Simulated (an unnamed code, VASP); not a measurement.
# Cross-check of SrTiO3 (Tausonite) between VASP and the unnamed code

Aim: how closely do two programs agree when they are given the same cell, functional and k mesh? The cell is taken from a series of runs on this material, whose earlier steps may have relaxed, scaled, displaced or heated it; both programs get it as it stands.

Program: the unnamed code. Level of theory: plane waves, with VASP 6.6.1 beside it; r2SCAN. Results are calculated unless marked as measured.

## Step 1: Set-up

Symmetry: Pm-3m, No. 221, cubic system. Conventional cell: a = 3.907 Å, b = 3.907 Å, c = 3.907 Å, α = 90.00°, β = 90.00°, γ = 90.00°. Nearest to Sr lie 12 O at 2.76 Å. Ti has 6 O at 1.95 Å nearest. Nearest to O lie 2 Ti at 1.95 Å and 4 Sr at 2.76 Å. Farther neighbours and most contacts between anions are not listed.

## Step 2: VASP: elastic constants, r2SCAN

Elastic constants are differences of stresses under small strains, so they test the stress and the mesh.

Lines of VASP's logs that name or quote its potential files are left out.

The input, INCAR:

```
SYSTEM = SrTiO3
PREC = Accurate
ENCUT = 660
EDIFF = 1E-08
NELM = 120
ISMEAR = 0
SIGMA = 0.02
LREAL = .FALSE.
ALGO = Normal
METAGGA = R2SCAN
LASPH = .TRUE.
NBANDS = 26
LORBIT = 11
LWAVE = .FALSE.
LCHARG = .FALSE.
ISIF = 3
IBRION = 6
NFREE = 2
POTIM = 0.015
NSW = 1
GGA_COMPAT = .FALSE.
EFERMI = MIDGAP
LMIXTAU = .TRUE.
KPAR = 2
```

The input, POSCAR:

```
SrTiO3
1.0
    3.9068547134      0.0000000000      0.0000000000
    0.0000000000      3.9068547134      0.0000000000
    0.0000000000      0.0000000000      3.9068547134
Sr Ti O
1 1 3
Direct
    0.5000000000      0.5000000000      0.5000000000
    0.0000000000      0.0000000000      0.0000000000
    0.5000000000      0.0000000000      0.0000000000
    0.0000000000      0.5000000000      0.0000000000
    0.0000000000      0.0000000000      0.5000000000
```

The input, KPOINTS:

```
Automatic mesh
0
Gamma
6 6 6
0 0 0
```

PAW data sets: Sr_sv, Ti_sv and O (PBE family, release 64).

The run is started by

```sh
> mpirun -np 2 vasp_std
```

Numbers of over 12 decimals in the logs are rounded to 6 here.

The program printed:

```text
[banner, memory and clock lines left out]
running    2 mpi-ranks, on    1 nodes
 distrk:  each k-point on    1 cores,    2 groups
 distr:  one band on    1 cores,    1 groups

 POSCAR found type information on POSCAR SrTiO
 POSCAR found :  3 types and       5 ions
|                                                                             |
|               ----> ADVICE to this user running VASP <----                  |
|                                                                             |
|     You enforced a specific xc type in the INCAR file but a different       |
|     [... a line on the potential file left out ...]
|     I HOPE YOU KNOW WHAT YOU ARE DOING!                                     |
|                                                                             |

 LDA part: xc-table for (None), standard interpolation
 POSCAR, INCAR and KPOINTS ok, starting setup
 FFT: planning ... GRIDC
 FFT: planning ... GRID_SOFT
 FFT: planning ... GRID
 WAVECAR not read
 entering main loop
       N       E                     dE             d eps       ncg     rms          rms(c)
DAV:   1     0.461827526350E+03    0.46183E+03   -0.24470E+04  1040   0.203E+03
DAV:   2    -0.348319286967E+02   -0.49666E+03   -0.48133E+03  1208   0.522E+02
DAV:   3    -0.834142064230E+02   -0.48582E+02   -0.48294E+02  1264   0.159E+02
DAV:   4    -0.861935324650E+02   -0.27793E+01   -0.27744E+01  1830   0.314E+01
DAV:   5    -0.862439112847E+02   -0.50379E-01   -0.50332E-01  1428   0.359E+00    0.266E+01
DAV:   6    -0.636299913275E+02    0.22614E+02   -0.40986E+01  1486   0.722E+01    0.131E+01
DAV:   7    -0.626145156299E+02    0.10155E+01   -0.40959E+00  1258   0.139E+01    0.730E+00
DAV:   8    -0.669626679350E+02   -0.43482E+01   -0.14085E+00  1188   0.114E+01    0.198E+00
DAV:   9    -0.622382021625E+02    0.47245E+01   -0.11606E+00  1136   0.966E+00    0.132E+00
DAV:  10    -0.631771055744E+02   -0.93890E+00   -0.30766E-01  1232   0.482E+00    0.888E-01
DAV:  11    -0.631653661695E+02    0.11739E-01   -0.70213E-03  1560   0.644E-01    0.681E-01
DAV:  12    -0.633385159725E+02   -0.17315E+00   -0.61222E-02  1074   0.266E+00    0.200E-01
DAV:  13    -0.633437173546E+02   -0.52014E-02   -0.62309E-03  1138   0.768E-01    0.949E-02
DAV:  14    -0.633441545971E+02   -0.43724E-03   -0.14625E-03  1462   0.410E-01    0.864E-02
[...]
DAV:  19    -0.633442863548E+02   -0.70417E-05   -0.62542E-06  1310   0.253E-02    0.211E-03
DAV:  20    -0.633442862777E+02    0.77165E-07   -0.38567E-07  1506   0.518E-03    0.203E-03
DAV:  21    -0.633442863154E+02   -0.37753E-07   -0.76344E-08  1320   0.301E-03    0.960E-04
DAV:  22    -0.633442862200E+02    0.95416E-07   -0.67882E-08  1108   0.246E-03    0.504E-04
DAV:  23    -0.633442862874E+02   -0.67371E-07   -0.16305E-08   772   0.115E-03    0.264E-04
DAV:  24    -0.633442863109E+02   -0.23495E-07   -0.31606E-09   622   0.552E-04    0.153E-04
DAV:  25    -0.633442863242E+02   -0.13310E-07   -0.16706E-09   618   0.402E-04    0.656E-05
DAV:  26    -0.633442863224E+02    0.17399E-08   -0.84222E-10   616   0.214E-04
   1 F= -.63344286E+02 E0= -.63344286E+02  d E =0.000000E+00
[... from here on, the cycles between the ionic steps are left out ...]
  14 F= -.63343827E+02 E0= -.63343827E+02  d E =0.000000E+00
  15 F= -.63343827E+02 E0= -.63343827E+02  d E =0.000000E+00
  16 F= -.63344014E+02 E0= -.63344014E+02  d E =0.000000E+00
  17 F= -.63344014E+02 E0= -.63344014E+02  d E =0.000000E+00
  18 F= -.63342957E+02 E0= -.63342957E+02  d E =0.000000E+00
  19 F= -.63342957E+02 E0= -.63342957E+02  d E =0.000000E+00
  20 F= -.63343770E+02 E0= -.63343770E+02  d E =0.000000E+00
 Finite differences progress:
  Degree of freedom:  10/ 10
  Displacement:        1/  2
  Total:              19/ 20
 bond charge predicted
       N       E                     dE             d eps       ncg     rms          rms(c)
DAV:   1    -0.633459400289E+02   -0.21704E-02   -0.34441E+00  3372   0.102E+01    0.256E-01
DAV:   2    -0.633457974588E+02    0.14257E-03   -0.50745E-02  3632   0.145E+00    0.162E-01
DAV:   3    -0.633431384623E+02    0.26590E-02   -0.27787E-03  4400   0.485E-01    0.584E-02
DAV:   4    -0.633429029082E+02    0.23555E-03   -0.27828E-03  3404   0.479E-01    0.384E-02
DAV:   5    -0.633437452527E+02   -0.84234E-03   -0.81859E-04  3398   0.291E-01    0.167E-02
DAV:   6    -0.633436701719E+02    0.75081E-04   -0.13058E-04  3636   0.104E-01    0.107E-02
DAV:   7    -0.633437645853E+02   -0.94413E-04   -0.56234E-05  3470   0.689E-02    0.249E-03
DAV:   8    -0.633437634404E+02    0.11448E-05   -0.10656E-05  3702   0.307E-02    0.244E-03
DAV:   9    -0.633437694112E+02   -0.59707E-05   -0.18101E-06  4152   0.118E-02    0.763E-04
DAV:  10    -0.633437695087E+02   -0.97497E-07   -0.25222E-07  4796   0.402E-03    0.355E-04
DAV:  11    -0.633437696644E+02   -0.15570E-06   -0.60735E-08  3642   0.274E-03    0.200E-04
DAV:  12    -0.633437696661E+02   -0.17517E-08   -0.25555E-08  3226   0.156E-03
  21 F= -.63343770E+02 E0= -.63343770E+02  d E =0.000000E+00
 Finite differences progress:
  Degree of freedom:  10/ 10
  Displacement:        2/  2
  Total:              20/ 20
```

OUTCAR, selected parts (step 2):

```text
ion  position               nearest neighbor table
   1  0.500  0.500  0.500-   3 2.76   4 2.76   5 2.76   3 2.76   4 2.76   3 2.76   5 2.76   3 2.76
                             4 2.76   5 2.76   4 2.76   5 2.76   2 3.38   2 3.38   2 3.38   2 3.38
   2  0.000  0.000  0.000-   3 1.95   4 1.95   5 1.95   5 1.95   4 1.95   3 1.95   1 3.38   1 3.38
                             1 3.38   1 3.38   1 3.38   1 3.38   1 3.38   1 3.38
   3  0.500  0.000  0.000-   2 1.95   2 1.95   1 2.76   1 2.76   1 2.76   1 2.76
   4  0.000  0.500  0.000-   2 1.95   2 1.95   1 2.76   1 2.76   1 2.76   1 2.76
   5  0.000  0.000  0.500-   2 1.95   2 1.95   1 2.76   1 2.76   1 2.76   1 2.76

  LATTYP: Found a simple cubic cell.
 ALAT       =     3.9068547134

 Subroutine GETGRP returns: Found 48 space group operations
 (whereof 48 operations were pure point group operations)

The static configuration has the point symmetry O_h .

 Found     20 irreducible k-points:

   k-points           NKPTS =     20   k-points in BZ     NKDIM =     20   number of bands    NBANDS=     26

   dimension x,y,z NGX =    36 NGY =   36 NGZ =   36
   dimension x,y,z NGXF=    72 NGYF=   72 NGZF=   72

   ENCUT  =  660.0 eV  48.51 Ry    6.96 a.u.   8.18  8.18  8.18*2*pi/ulx,y,z

   NELECT =      40.0000    total number of electrons

 k-points in reciprocal lattice and weights: Automatic mesh
   0.00000000  0.00000000  0.00000000       0.005
   0.16666667  0.00000000  0.00000000       0.028
   0.33333333  0.00000000  0.00000000       0.028
   0.50000000  0.00000000  0.00000000       0.014
   0.16666667  0.16666667  0.00000000       0.056
   0.33333333  0.16666667  0.00000000       0.111
   0.50000000  0.16666667  0.00000000       0.056
   0.33333333  0.33333333  0.00000000       0.056
   0.50000000  0.33333333  0.00000000       0.056
[...]
0.50000000  0.50000000  0.33333333       0.028
   0.50000000  0.50000000  0.50000000       0.005

 average (electrostatic) potential at core
       1 -39.1161       2 -81.1400       3 -73.1621       4 -73.1622       5 -73.1624

 E-fermi :   4.9711

 k-point     1 :       0.0000    0.0000    0.0000
  band No.  band energies     occupation
    ...
     16       2.6230      2.00000
     17       2.6231      2.00000
     18       3.4495      2.00000
     19       3.4503      2.00000
     20       3.4504      2.00000
     21       6.1082      0.00000
     22       6.1085      0.00000
     23       6.1103      0.00000
     24       8.4229      0.00000
     25       8.4234      0.00000
    ...

 k-point     2 :       0.1667    0.0000    0.0000
  band No.  band energies     occupation
    ...
     16       2.3054      2.00000
     17       2.4036      2.00000
     18       2.7002      2.00000
     19       3.3029      2.00000
     20       3.3033      2.00000
     21       6.1474      0.00000
     22       6.6590      0.00000
     23       6.6592      0.00000
     24       8.4283      0.00000
     25       9.2015      0.00000
    ...

 k-point     3 :       0.3333    0.0000    0.0000
  band No.  band energies     occupation
    ...
     16       1.7426      2.00000
     17       1.7431      2.00000
     18       2.0122      2.00000
     19       3.1293      2.00000
     20       3.1294      2.00000
     21       6.2283      0.00000
     22       7.5817      0.00000
     23       7.5824      0.00000
     24       8.4354      0.00000
     25      10.3082      0.00000
    ...

 Eigenvectors and eigenvalues of the dynamical matrix
 ----------------------------------------------------

   1 f  =   16.258911 THz   102.157751 2PiTHz  542.338894 cm-1    67.241423 meV
             X         Y         Z           dx          dy          dz
      1.953427  1.953427  1.953427     0.029311   -0.000095    0.000000
      0.000000  0.000000  0.000000    -0.013651    0.000044   -0.000000
      1.953427  0.000000  0.000000    -0.827854   -0.001290    0.000000
      0.000000  1.953427  0.000000     0.395980    0.002696   -0.000000
      0.000000  0.000000  1.953427     0.395980   -0.001290   -0.000000

   2 f  =   16.258911 THz   102.157751 2PiTHz  542.338894 cm-1    67.241423 meV
             X         Y         Z           dx          dy          dz
      1.953427  1.953427  1.953427     0.000000    0.000000   -0.029311
      0.000000  0.000000  0.000000    -0.000000   -0.000000    0.013651
      1.953427  0.000000  0.000000    -0.000000    0.000000   -0.395983
      0.000000  1.953427  0.000000     0.000000   -0.000000   -0.395983
      0.000000  0.000000  1.953427     0.000000    0.000000    0.827859

   3 f  =   16.258911 THz   102.157751 2PiTHz  542.338894 cm-1    67.241423 meV
             X         Y         Z           dx          dy          dz
      1.953427  1.953427  1.953427    -0.000095   -0.029311   -0.000000
      0.000000  0.000000  0.000000     0.000044    0.013651   -0.000000
      1.953427  0.000000  0.000000     0.002696   -0.395980   -0.000000
      0.000000  1.953427  0.000000    -0.001290    0.827854    0.000000
      0.000000  0.000000  1.953427    -0.001290   -0.395980    0.000000

   4 f  =    7.470167 THz    46.936441 2PiTHz  249.177939 cm-1    30.894113 meV
             X         Y         Z           dx          dy          dz
      1.953427  1.953427  1.953427     0.000000    0.000000   -0.000000
      0.000000  0.000000  0.000000    -0.000000   -0.000000   -0.000000
      1.953427  0.000000  0.000000    -0.000000    0.269202    0.420871
      0.000000  1.953427  0.000000     0.500398    0.000000   -0.420871
      0.000000  0.000000  1.953427    -0.500398   -0.269202    0.000000

   5 f  =    7.470167 THz    46.936441 2PiTHz  249.177939 cm-1    30.894113 meV
             X         Y         Z           dx          dy          dz
      1.953427  1.953427  1.953427    -0.000000   -0.000000    0.000000
      0.000000  0.000000  0.000000     0.000000    0.000000   -0.000000
      1.953427  0.000000  0.000000     0.000000    0.412434    0.310617
      0.000000  1.953427  0.000000    -0.483131    0.000000   -0.310617
      0.000000  0.000000  1.953427     0.483131   -0.412434    0.000000

   6 f  =    7.470167 THz    46.936441 2PiTHz  249.177939 cm-1    30.894113 meV
             X         Y         Z           dx          dy          dz
      1.953427  1.953427  1.953427     0.000000    0.000000   -0.000000
      0.000000  0.000000  0.000000     0.000000   -0.000000   -0.000000
      1.953427  0.000000  0.000000     0.000000    0.507374   -0.475799
      0.000000  1.953427  0.000000     0.127227   -0.000000    0.475799
      0.000000  0.000000  1.953427    -0.127227   -0.507374    0.000000

   7 f  =    4.977135 THz    31.272264 2PiTHz  166.019365 cm-1    20.583769 meV
             X         Y         Z           dx          dy          dz
      1.953427  1.953427  1.953427     0.004383    0.002123    0.673722
      0.000000  0.000000  0.000000    -0.004668   -0.002261   -0.717525
      1.953427  0.000000  0.000000    -0.000476   -0.000358   -0.113713
      0.000000  1.953427  0.000000    -0.000740   -0.000230   -0.113713
      0.000000  0.000000  1.953427    -0.000740   -0.000358   -0.073097

   8 f  =    4.977135 THz    31.272264 2PiTHz  166.019365 cm-1    20.583769 meV
             X         Y         Z           dx          dy          dz
      1.953427  1.953427  1.953427    -0.100375   -0.666215    0.002752
      0.000000  0.000000  0.000000     0.106901    0.709530   -0.002931
      1.953427  0.000000  0.000000     0.010890    0.112446   -0.000465
      0.000000  1.953427  0.000000     0.016942    0.072283   -0.000465
      0.000000  0.000000  1.953427     0.016942    0.112446   -0.000299

   9 f  =    4.977135 THz    31.272264 2PiTHz  166.019365 cm-1    20.583769 meV
             X         Y         Z           dx          dy          dz
      1.953427  1.953427  1.953427    -0.666206    0.100390    0.004017
      0.000000  0.000000  0.000000     0.709521   -0.106917   -0.004279
      1.953427  0.000000  0.000000     0.072282   -0.016944   -0.000678
      0.000000  1.953427  0.000000     0.112445   -0.010892   -0.000678
      0.000000  0.000000  1.953427     0.112445   -0.016944   -0.000436

  10 f  =    1.453104 THz     9.130121 2PiTHz   48.470328 cm-1     6.009552 meV
             X         Y         Z           dx          dy          dz
      1.953427  1.953427  1.953427     0.000160    0.072599   -0.124476
      0.000000  0.000000  0.000000     0.000398    0.180914   -0.310187
      1.953427  0.000000  0.000000    -0.000573   -0.271959    0.466289
      0.000000  1.953427  0.000000    -0.000598   -0.260580    0.466289
      0.000000  0.000000  1.953427    -0.000598   -0.271959    0.446780

  11 f  =    1.453104 THz     9.130121 2PiTHz   48.470328 cm-1     6.009552 meV
             X         Y         Z           dx          dy          dz
      1.953427  1.953427  1.953427     0.143648   -0.009933   -0.005609
      0.000000  0.000000  0.000000     0.357963   -0.024753   -0.013978
      1.953427  0.000000  0.000000    -0.515595    0.037210    0.021013
      0.000000  1.953427  0.000000    -0.538109    0.035653    0.021013
      0.000000  0.000000  1.953427    -0.538109    0.037210    0.020133

  12 f  =    1.453104 THz     9.130121 2PiTHz   48.470328 cm-1     6.009552 meV
             X         Y         Z           dx          dy          dz
      1.953427  1.953427  1.953427     0.011406    0.124079    0.072382
      0.000000  0.000000  0.000000     0.028424    0.309198    0.180373
      1.953427  0.000000  0.000000    -0.040941   -0.464802   -0.271147
      0.000000  1.953427  0.000000    -0.042729   -0.445355   -0.271147
      0.000000  0.000000  1.953427    -0.042729   -0.464802   -0.259802

  13 f/i=    0.287240 THz     1.804782 2PiTHz    9.581294 cm-1     1.187929 meV
             X         Y         Z           dx          dy          dz
      1.953427  1.953427  1.953427     0.514193    0.509860    0.010015
      0.000000  0.000000  0.000000     0.423641    0.420071    0.008251
      1.953427  0.000000  0.000000     0.145151    0.138821    0.002727
      0.000000  1.953427  0.000000     0.140001    0.143928    0.002727
      0.000000  0.000000  1.953427     0.140001    0.138821    0.002827

  14 f/i=    0.287240 THz     1.804782 2PiTHz    9.581294 cm-1     1.187929 meV
             X         Y         Z           dx          dy          dz
      1.953427  1.953427  1.953427     0.509931   -0.514212   -0.002679
      0.000000  0.000000  0.000000     0.420130   -0.423657   -0.002207
      1.953427  0.000000  0.000000     0.143948   -0.140006   -0.000729
      0.000000  1.953427  0.000000     0.138841   -0.145156   -0.000729
      0.000000  0.000000  1.953427     0.138841   -0.140006   -0.000756

  15 f/i=    0.287240 THz     1.804782 2PiTHz    9.581294 cm-1     1.187929 meV
             X         Y         Z           dx          dy          dz
      1.953427  1.953427  1.953427     0.005225    0.008954   -0.724116
      0.000000  0.000000  0.000000     0.004305    0.007377   -0.596595
      1.953427  0.000000  0.000000     0.001475    0.002438   -0.197157
      0.000000  1.953427  0.000000     0.001423    0.002528   -0.197157
      0.000000  0.000000  1.953427     0.001423    0.002438   -0.204410

 ELASTIC MODULI CONTR FROM IONIC RELAXATION (kBar)
 Direction    XX          YY          ZZ          XY          YZ          ZX
 --------------------------------------------------------------------------------
 XX           0.0000      0.0000      0.0000      0.0000      0.0000      0.0000
 YY           0.0000      0.0000      0.0000      0.0000      0.0000      0.0000
 ZZ           0.0000      0.0000      0.0000      0.0000      0.0000      0.0000
 XY           0.0000      0.0000      0.0000      0.0000      0.0000      0.0000
 YZ           0.0000      0.0000      0.0000      0.0000      0.0000      0.0000
 ZX           0.0000      0.0000      0.0000      0.0000      0.0000      0.0000
 --------------------------------------------------------------------------------

 TOTAL ELASTIC MODULI (kBar)
 Direction    XX          YY          ZZ          XY          YZ          ZX
 --------------------------------------------------------------------------------
 XX        3593.0117   1084.4579   1084.4579      0.0000      0.0000     -0.0000
 YY        1084.4579   3593.0117   1084.4579     -0.0000      0.0000      0.0000
 ZZ        1084.4579   1084.4579   3593.0117      0.0000      0.0000     -0.0000
 XY           0.0000     -0.0000      0.0000   1230.4427      0.0000      0.0000
 YZ           0.0000      0.0000      0.0000      0.0000   1230.4427      0.0000
 ZX          -0.0000      0.0000     -0.0000      0.0000      0.0000   1230.4427
 --------------------------------------------------------------------------------

 total charge
# of ion       s       p       d       tot
------------------------------------------
    1        1.998   5.886   0.185   8.068
    2        2.226   6.319   1.688  10.233
    3        1.564   3.526   0.000   5.091
    4        1.564   3.526   0.000   5.091
    5        1.564   3.526   0.000   5.091
--------------------------------------------------
tot          8.916  22.784   1.873  33.573

[... 3 further parts left out ...]
```

CONTCAR:

```
SrTiO3
   1.00000000000000
     3.9068547134000000    0.0000000000000000    0.0000000000000000
     0.0000000000000000    3.9068547134000000    0.0000000000000000
     0.0000000000000000    0.0000000000000000    3.9068547134000000
  Sr              Ti              O
     1     1     3
Direct
     0.5000000000000000    0.5000000000000000    0.5000000000000000
     0.0000000000000000    0.0000000000000000    0.0000000000000000
     0.4999999999999999   -0.0038394056345510    0.0000000000000000
     0.0000000000000000    0.5000000000000000    0.0000000000000000
     0.0000000000000000    0.0000000000000000    0.5000000000000000
```

The last energy, forces, stress and levels in OUTCAR belong to the last displaced cell, not to the cell of POSCAR.

Levels, forces or a CONTCAR printed for this step are those of its last displaced cell, not of the structure at rest.

(Part 1 of 2 ends here.)

[Lines on the potential files, build, host, timing and source positions are cut from VASP's logs without a mark.]

[Logs are printed without paths, hosts, clocks, repeated set-up lines and the standing remarks that a program may print on its own settings, such as how far it seeks lower states.]

[Hosts, paths, dates, database ids (printed as entryN), source tags and the programs' standing remarks are cut or masked in the printed files.]

[VASP runs that did not converge can be left out without a line of their own.]
